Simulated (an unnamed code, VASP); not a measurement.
# Cr2CuSe4: VASP beside the unnamed code, part 2 of 2

One calculation is typed for both programs; each brings its own data sets and cutoff. How far apart do they land?

VASP 6.6.1 and the unnamed code.

So far: Set-up; VASP: single point, PBE, DFT+U.

In doubt: warnings of the run leave room for a lower electronic state, so energies may not be the lowest and differences between runs may mislead.

## 3. The unnamed code: single point, PBE, DFT+U

Level of this step: the unnamed code beside VASP: Kohn-Sham DFT, plane waves, PBE, DFT+U (unnamed code).

The unnamed code runs on its default PAW (the set named soft_2) files.

The same cell, functional, mesh and smearing now go to the unnamed code, which takes its cutoff from its data sets.

Contents of input.yaml:

```yaml
crystal:
  lattice:
    - [0.0, 5.1685, 5.1685]
    - [5.1685, 0.0, 5.1685]
    - [5.1685, 5.1685, 0.0]
  atoms:
    - { symbol: Cr, position: [0.125, 0.125, 0.125], spin: 3.0 }
    - { symbol: Cr, position: [0.625, 0.125, 0.125], spin: 3.0 }
    - { symbol: Cr, position: [0.125, 0.125, 0.625], spin: 3.0 }
    - { symbol: Cr, position: [0.125, 0.625, 0.125], spin: -3.0 }
    - { symbol: Cu, position: [0.75, 0.75, 0.75], spin: 1.0 }
    - { symbol: Cu, position: [0.5, 0.5, 0.5], spin: -1.0 }
    - { symbol: Se, position: [0.88239, 0.88239, 0.88239] }
    - { symbol: Se, position: [0.89717, 0.36761, 0.36761] }
    - { symbol: Se, position: [0.88239, 0.88239, 0.35283] }
    - { symbol: Se, position: [0.36761, 0.89717, 0.36761] }
    - { symbol: Se, position: [0.35283, 0.88239, 0.88239] }
    - { symbol: Se, position: [0.36761, 0.36761, 0.36761] }
    - { symbol: Se, position: [0.88239, 0.35283, 0.88239] }
    - { symbol: Se, position: [0.36761, 0.36761, 0.89717] }
hamiltonian:
  xc: pbe
  pseudopotentials: { kind: paw }
  hubbard:
    sites:
      - { species: Cr, l: d, u_eff: 3.5 }
      - { species: Cu, l: d, u_eff: 6.0 }
magnetization:
  spin_polarized: true
kpoints:
  mp_grid: { grid: [4, 4, 4] }
scf:
  occupations: { method: fermi_dirac, width: 0.1 }
  n_extra_bands: 16
output:
  forces: true
  stress: true
  eigenvalues: true
```

On the command line:

```bash
$ dft run input.yaml --threads 4 --pin off --max-ram 9216MiB --backend cpu --events-out ev --progress --plain --runs-dir out
```

Numbers of over 12 decimals in the logs are rounded to 6 here.

What it wrote:

```text
Warning: the band count 127 (scf.n_extra_bands) hosts the net moment |M| = 6.0000 μB (N_el = 222) but caps the reachable moment at 2·n_bands − N_el = 32.0000 μB, below the 142 bands that the automatic rule leaves for it — a moment growing past the seed, or the majority channel's smearing tail, pins there with fewer empty majority states than that count leaves; raise or omit scf.n_extra_bands unless the cap is intended
Cr: projections on atomic orbitals take those of the free atom [Ne] 3s2 3p6 3d5 4s1, of charge +0.00 (hamiltonian.pseudopotentials.projection_atoms); the dataset's partial waves leave at most 7.0e-7 of an orbital's norm unspanned inside its sphere
Cu: projections on atomic orbitals take those of the free atom [Ne] 3s2 3p6 3d10 4s1, of charge +0.00 (hamiltonian.pseudopotentials.projection_atoms); the dataset's partial waves leave at most 2.0e-6 of an orbital's norm unspanned inside its sphere
Se: projections on atomic orbitals take those of the free atom [Ar] 3d10 4s2 4p4, of charge +0.00 (hamiltonian.pseudopotentials.projection_atoms); the dataset's partial waves leave at most 2.3e-6 of an orbital's norm unspanned inside its sphere
scf.n_extra_bands = 16 over 111 filled bands (N_el = 222.0): the run solves 127 bands
Engine: dft, aarch64-unknown-linux-gnu
Pseudopotentials: kind: paw
Pseudopotential: Cr, paw, valence charge 14, recommended cutoff 420 eV (normal), Cr.paw
Pseudopotential: Cu, paw, valence charge 19, recommended cutoff 420 eV (normal), Cu.paw
Pseudopotential: Se, paw, valence charge 16, recommended cutoff 420 eV (normal), Se.paw
Functional definition: PBE
  parameter kappa = 0.804
  parameter beta = 0.066725
  exchange = pbe_x(kappa = kappa, mu = beta*pi^2/3)
  correlation = pbe_c(beta = beta)
Crystal: 14 atoms, lattice volume = 276.136 Å³
Basis set: ecut = 420 eV, 5329 PW (Γ), exchange–correlation on 100×100×100 points (8 copies of the dense FFT grid, shifted against one another)
Bands: 127, of which v1, the nominal top of the filled ones, is band 111 counted from 1 (110 counted from 0)
Symmetry: 6 space group operations
Space group: R3m (ITA 160), of the structure as read, at distance tolerance 6.5e-5 Å
Magnetic group: BNS 160.65 (UNI 1295), of the structure as read, at distance tolerance 6.5e-5 Å
k-points: 13 of 64 (time reversal used)
Non-local potential: Cr, projectors of the file, l = 0: 3, l = 1: 2, l = 2: 3, l = 3: 1
Non-local potential: Cu, projectors of the file, l = 0: 3, l = 1: 2, l = 2: 3, l = 3: 1
Non-local potential: Se, projectors of the file, l = 0: 2, l = 1: 2, l = 2: 3, l = 3: 1
PAW form: soft (Blöchl's): semilocal exchange-correlation on the pseudo side does not see the compensation charge
PAW one-centre angular grid: Cr, 590 points (default); XC on 64 Gauss nodes
PAW one-centre angular grid: Cu, 590 points (default); XC on 64 Gauss nodes
PAW one-centre angular grid: Se, 590 points (default); XC on 64 Gauss nodes
Initial density: superposition of atomic densities (chi_scale 0.1, normalization cell, long waves kept (reshape's long-wave potential 0.09 eV rms))
Starting moments: Σ|m| = 14 μB on 6 of 14 sites
Initial wavefunctions: pseudopotential atomic-orbital guess
Functional: x = pbe(κ = 0.804, μ = 0.219515), c = pbe(β = 0.066725)
SCF iter   1: F=—  HF=-70518.820640 eV  |F-HF|=—  |Δ(HF+E_count)|=         —  Δρ=1.68e-1 (↑1.68e-1 ↓1.56e-1)  dr2=2.83e2  dr2_m=8.04e0  M=7.231 μB ∫|m|=20.233 μB  β_m=1.00  ethr=3.10e-3  ⟨swp⟩=5.6  Hψ=11237  notcnv=0
preconditioner: auto → Kerker (q_TF=auto, 2.631 Å⁻¹)  [metal: Δε(μ)=0.038 eV  Ē_g=6.905 eV  σ=0.100 eV  W_gap=0.09  n_scr=64 (ndim 8)  ℏωp=21.7 eV  f_vac=0.031  D(μ)=13.25/eV (n_scr^D=112)]
spin=Collinear: Kerker preconditioning applied to the charge; magnetization (m = ρ↑ − ρ↓) channel mixes plain (no charge-response kernel on spin).
SCF iter   2: F=—  HF=-70517.529569 eV  |F-HF|=—  |Δ(HF+E_count)|=    1.29e0  Δρ=1.22e-1 (↑1.22e-1 ↓1.13e-1)  dr2=3.16e1  dr2_m=2.16e1  M=5.250 μB ∫|m|=15.167 μB  β_m=0.30  ethr=3.10e-3  ⟨swp⟩=4.0  Hψ=9534  notcnv=0  defer=15
SCF iter   3: F=—  HF=-70509.048296 eV  |F-HF|=—  |Δ(HF+E_count)|=    8.48e0  Δρ=6.60e-2 (↑6.60e-2 ↓6.49e-2)  dr2=5.26e0  dr2_m=9.04e0  M=5.453 μB ∫|m|=15.817 μB  β_m=0.30  ethr=3.10e-3  ⟨swp⟩=3.0  Hψ=8317  notcnv=0  defer=110
SCF iter   4: F=—  HF=-70510.321641 eV  |F-HF|=—  |Δ(HF+E_count)|=    1.27e0  Δρ=4.34e-2 (↑4.34e-2 ↓4.12e-2)  dr2=7.03e0  dr2_m=3.15e0  M=5.697 μB ∫|m|=16.437 μB  β_m=0.30  ethr=2.37e-3  ⟨swp⟩=3.0  Hψ=7309  notcnv=0  defer=109
SCF iter   5: F=—  HF=-70509.982771 eV  |F-HF|=—  |Δ(HF+E_count)|=   3.39e-1  Δρ=3.60e-2 (↑3.33e-2 ↓3.60e-2)  dr2=9.09e-1  dr2_m=2.77e0  M=5.441 μB ∫|m|=15.988 μB  β_m=0.30  ethr=2.37e-3  ⟨swp⟩=2.4  Hψ=6852  notcnv=0  defer=106
SCF iter   6: F=—  HF=-70510.393029 eV  |F-HF|=—  |Δ(HF+E_count)|=   4.10e-1  Δρ=2.62e-2 (↑2.61e-2 ↓2.62e-2)  dr2=8.27e-1  dr2_m=1.49e0  M=5.415 μB ∫|m|=15.848 μB  β_m=0.30  ethr=4.09e-4  ⟨swp⟩=2.2  Hψ=4052  notcnv=0  defer=120
SCF iter   7: F=—  HF=-70510.450095 eV  |F-HF|=—  |Δ(HF+E_count)|=   5.71e-2  Δρ=1.77e-2 (↑1.77e-2 ↓1.71e-2)  dr2=4.22e-2  dr2_m=7.53e-1  M=5.429 μB ∫|m|=15.815 μB  β_m=0.30  ethr=3.73e-4  ⟨swp⟩=2.5  Hψ=5269  notcnv=0  defer=125
[...]
SCF iter  12: F=—  HF=-70510.753944 eV  |F-HF|=—  |Δ(HF+E_count)|=   2.61e-3  Δρ=8.97e-4 (↑8.97e-4 ↓6.99e-4)  dr2=5.53e-3  dr2_m=6.15e-5  M=5.416 μB ∫|m|=15.371 μB  β_m=0.68  ethr=1.11e-6  ⟨swp⟩=2.1  Hψ=6104  notcnv=0  defer=127
SCF iter  13: F=—  HF=-70510.752940 eV  |F-HF|=—  |Δ(HF+E_count)|=   1.00e-3  Δρ=2.65e-4 (↑2.65e-4 ↓2.49e-4)  dr2=5.99e-4  dr2_m=2.41e-5  M=5.413 μB ∫|m|=15.352 μB  β_m=0.84  ethr=1.11e-6  ⟨swp⟩=2.0  Hψ=6065  notcnv=0  defer=127
SCF iter  14: F=—  HF=-70510.753098 eV  |F-HF|=—  |Δ(HF+E_count)|=   1.58e-4  Δρ=3.33e-4 (↑3.33e-4 ↓2.04e-4)  dr2=5.61e-4  dr2_m=2.79e-5  M=5.412 μB ∫|m|=15.337 μB  β_m=0.63  ethr=2.70e-7  ⟨swp⟩=2.0  Hψ=6039  notcnv=0  defer=127
SCF iter  15: F=—  HF=-70510.753007 eV  |F-HF|=—  |Δ(HF+E_count)|=   9.10e-5  Δρ=4.17e-5 (↑4.17e-5 ↓4.11e-5)  dr2=2.13e-5  dr2_m=1.94e-6  M=5.414 μB ∫|m|=15.329 μB  β_m=0.76  ethr=2.53e-7  ⟨swp⟩=2.0  Hψ=6056  notcnv=0  defer=127
SCF iter  16: F=—  HF=-70510.753019 eV  |F-HF|=—  |Δ(HF+E_count)|=   1.21e-5  Δρ=4.14e-5 (↑4.14e-5 ↓3.60e-5)  dr2=1.85e-5  dr2_m=1.22e-6  M=5.414 μB ∫|m|=15.330 μB  β_m=0.88  ethr=9.61e-9  ⟨swp⟩=2.0  Hψ=5835  notcnv=0  defer=132
SCF iter  17: F=—  HF=-70510.753022 eV  |F-HF|=—  |Δ(HF+E_count)|=   3.25e-6  Δρ=3.48e-5 (↑3.48e-5 ↓1.27e-5)  dr2=8.58e-6  dr2_m=5.45e-7  M=5.414 μB ∫|m|=15.332 μB  β_m=0.79  ethr=8.33e-9  ⟨swp⟩=2.0  Hψ=5742  notcnv=0  defer=132
SCF iter  18: F=—  HF=-70510.753023 eV  |F-HF|=—  |Δ(HF+E_count)|=   4.56e-7  Δρ=2.58e-5 (↑1.87e-5 ↓2.58e-5)  dr2=3.29e-6  dr2_m=2.41e-7  M=5.414 μB ∫|m|=15.332 μB  β_m=0.64  ethr=3.87e-9  ⟨swp⟩=2.0  Hψ=6057  notcnv=0  defer=132
SCF iter  19: F=—  HF=-70510.753022 eV  |F-HF|=—  |Δ(HF+E_count)|=   4.23e-7  Δρ=6.17e-6 (↑5.85e-6 ↓6.17e-6)  dr2=2.72e-7  dr2_m=5.56e-9  M=5.414 μB ∫|m|=15.333 μB  β_m=0.61  ethr=1.48e-9  ⟨swp⟩=2.0  Hψ=5959  notcnv=0  defer=132
SCF iter  20: F=-70510.753022 eV  HF=-70510.753022 eV  |F-HF|=2.95e-8  |Δ(HF+E_count)|=   5.98e-8  Δρ=4.59e-6 (↑3.37e-6 ↓4.59e-6)  dr2=6.37e-8  dr2_m=2.60e-8  M=5.414 μB ∫|m|=15.333 μB  ethr=4.50e-11  ⟨swp⟩=10.3  Hψ=14781  notcnv=0
SCF 1 converged in 20 iterations: F = -70510.753022 eV  dr2 = 6.37e-8
  greatest PAW one-centre occupation: 1.000 electrons in one spin orbital (limit 2), on the Cu atom at site 4 (counted from 0), in its partial waves of l = 0
WARN: an SCF from ferrimagnetic starting moments (3.20, 3.20, 3.20, 3.13, 1.00, -1.00, 0.00, 0.00, 0.00, 0.00, 0.00, 0.00, 0.00, 0.00 Bohr magnetons, atom by atom) was not made, by what the run has read of turns of its moments that order reads lower: the deck asks for what bars it, or types moments that do (magnetization.spin_polarized, in the input reference, names some of the keys), or the run goes by scf.lower_state_search: light, the default, which as a rule tries one only behind a close that has lost an order of both signs, or on which an open d or half-filled 4f shell of a PAW file has lost a moment that was set nearer to Hund's than to what is left; [rest of the remark cut]
SCF converged after 20 iterations
Magnetization: 5.4140 μB (113.7070 up, 108.2930 down)
Absolute magnetization: 15.2865 μB (∫|ρ↑−ρ↓|, with the PAW one-centre terms)
Spin contamination: 4.2536 ħ² per cell (⟨S²⟩ above its minimum at these occupations)
Per-site moments (μB) at R_I (Å): [(3.029802, 1.035451), (3.029802, 1.035451), (3.029802, 1.035451), (-2.957035, 1.035451), (-0.039199, 0.977765), (-0.039199, 0.977765), (-0.088852, 0.977765), (-0.088854, 0.977765), (-0.088852, 0.977765), (-0.177759, 0.977765), (-0.088852, 0.977765), (-0.088854, 0.977765), (-0.177756, 0.977765), (-0.088854, 0.977765)]
Free energy (F): -70510.753022 eV
Harris-Foulkes:  -70510.753022 eV  (|F-HF|=2.95e-8)
Internal energy: -70510.601875 eV  (E = F + TS)
E sigma→0 (E₀):  -70510.677448 eV
Entropy (-TS):   -0.151148 eV (-10.796 meV/atom)
Fermi energy:    9.888396 eV
--- Per-component energies (eV) ---
  E_band       = -4842.920147
  E_kinetic    = 2923.873816
  E_local      = -35894.541148  (includes V_loc(G=0)·N_el)
  E_nonlocal   = -3632.249213
  E_hartree    = 16859.460355
  E_xc         = -1568.201963
  E_vxc        = -1724.766876  (∫ρ·V_xc dr)
  E_hubbard    = 8.570984  (on-site DFT+U / exact-exchange correction)
  E_vhub       = -75.359501  (the Hubbard potential's part of the band-sum identity)
  E_paw        = -23426.992251  (= ΣΔE_a)
  E_vpaw       = -158.780955  (= ΣTr[D̂ρ^β])
  E_aug_tail   = -0.002599  (compensation charges beyond the density's cutoff)
  E_ewald      = -25780.519855
  E_smearing   = -0.151148  (= −TS)
  E_closure    = -0.000000  (closes the sum)
  Σ components = -70510.753022   (vs F -70510.753022, Δ=0.00e0)
--- Forces (eV/Å), atoms counted from 1 ---
  atom   1  Cr     0.00000296     0.00000036     0.00000296
  atom   2  Cr     0.00000296    -0.00000296    -0.00000036
  atom   3  Cr    -0.00000036    -0.00000296     0.00000296
  atom   4  Cr    -0.00000301     0.00000301    -0.00000301
  atom   5  Cu     0.01265850    -0.01265850     0.01265850
  atom   6  Cu    -0.01265937     0.01265937    -0.01265937
  atom   7  Se    -0.12258042    -0.15298818    -0.12258042
  atom   8  Se     0.12257140    -0.12257140    -0.15297844
  atom   9  Se     0.15298818     0.12258042    -0.12258042
  atom  10  Se    -0.06091906     0.06091906    -0.06091906
  atom  11  Se    -0.12258042     0.12258042     0.15298818
  atom  12  Se     0.12257140     0.15297844     0.12257140
  atom  13  Se     0.06092918    -0.06092918     0.06092918
  atom  14  Se    -0.15297844    -0.12257140     0.12257140
  max |Σ_I F_I| component: 3.52e-6 eV/Å
--- Stress (GPa, compression-positive) ---
        5.395286       0.250829      -0.250829
        0.250829       5.395286       0.250829
       -0.250829       0.250829       5.395286
  P = ⅓ Tr σ = 5.3953 GPa (53.953 kbar)
--- Band table (eV; the first three rows and the last of 26) ---
  k-point 0 ↑: bands = [... 107 lower, 8.5632, 8.5645, 8.5645, 9.0592, 9.0592, 10.6187, 10.6187, 10.6228, ... 12 higher]
  k-point 1 ↑: bands = [... 107 lower, 8.6567, 8.7314, 8.7622, 8.8788, 9.0916, 9.6375, 10.4364, 10.4742, ... 12 higher]
  k-point 2 ↑: bands = [... 107 lower, 8.6652, 8.6798, 8.7128, 8.9391, 9.2927, 9.6049, 9.9839, 9.9868, ... 12 higher]
  k-point 12 ↓: bands = [... 107 lower, 9.1958, 9.3527, 11.3517, 11.8912, 13.1679, 13.1944, 13.3400, 13.4131, ... 12 higher]
Occupation matrices written to <dir>
```

The job ended after 62 s (4 threads of Arm Neoverse V1, shared host; peak memory 1.7 GiB; 4 min of CPU time).

The run ends at a pressure of 5.40 GPa, with forces up to 0.23 eV/Å.

## 4. Side by side

Known differences besides the PAW data sets themselves: U acts on the PAW sphere in VASP and on atomic orbitals in the unnamed code, so only states and trends compare; the data sets hold 222 valence electrons in the unnamed code (default PAW (the set named soft_2) files) and 118 in VASP; the cutoff is 420 eV in the unnamed code and 360 eV in VASP (PREC = Normal); site moments are counted in spheres of each program's own size. Total energies have different zeros and are not compared.

Compared:

```tsv
quantity	unnamed code	VASP	difference
pressure (GPa)	5.40	5.05	+0.35
total moment (μB)	5.41	5.48	-0.07
moment on Cr1 (μB)	3.03	3.15	-0.12
moment on Cr2 (μB)	3.03	3.15	-0.12
moment on Cr3 (μB)	3.03	3.15	-0.12
moment on Cr4 (μB)	-2.96	-3.07	+0.12
moment on Se13 (μB)	-0.18	-0.16	-0.01
moment on Se10 (μB)	-0.18	-0.16	-0.01
moment on Se8 (μB)	-0.09	-0.09	0.00
moment on Se7 (μB)	-0.09	-0.09	0.00
```

Forces on 10 of the 14 atoms, picked by the larger force of the two programs (eV/Å; atoms numbered as in POSCAR):

```tsv
atom	unnamed code x, y, z	VASP x, y, z
Cu5	0.013, -0.013, 0.013	0.009, -0.009, 0.009
Cu6	-0.013, 0.013, -0.013	-0.009, 0.009, -0.009
Se7	-0.123, -0.153, -0.123	-0.225, -0.259, -0.225
Se8	0.123, -0.123, -0.153	0.225, -0.225, -0.259
Se9	0.153, 0.123, -0.123	0.259, 0.225, -0.225
Se10	-0.061, 0.061, -0.061	-0.176, 0.176, -0.176
Se11	-0.123, 0.123, 0.153	-0.225, 0.225, 0.259
Se12	0.123, 0.153, 0.123	0.225, 0.259, 0.225
Se13	0.061, -0.061, 0.061	0.176, -0.176, 0.176
Se14	-0.153, -0.123, 0.123	-0.259, -0.225, 0.225
```

The forces differ by 81 meV/Å r.m.s., which is 47.8 % of the r.m.s. force of 0.17 eV/Å (both taken over all components).

## 5. Summary of results

```yaml
difference_in_moment_on_cr1_single_point_pbe_dft_u: -0.12 μB
```

What this shows: The difference in moment on Cr1 is -0.12 μB (single point, PBE, DFT+U). How closely two codes agree says nothing of how well the functional describes the real material.

[Lines on the potential files, build, host, timing and source positions are cut from VASP's logs without a mark.]

[Logs are printed without paths, hosts, clocks, repeated set-up lines and the standing remarks that a program may print on its own settings, such as how far it seeks lower states.]

[Hosts, paths, dates, database ids (printed as entryN), source tags and the programs' standing remarks are cut or masked in the printed files.]
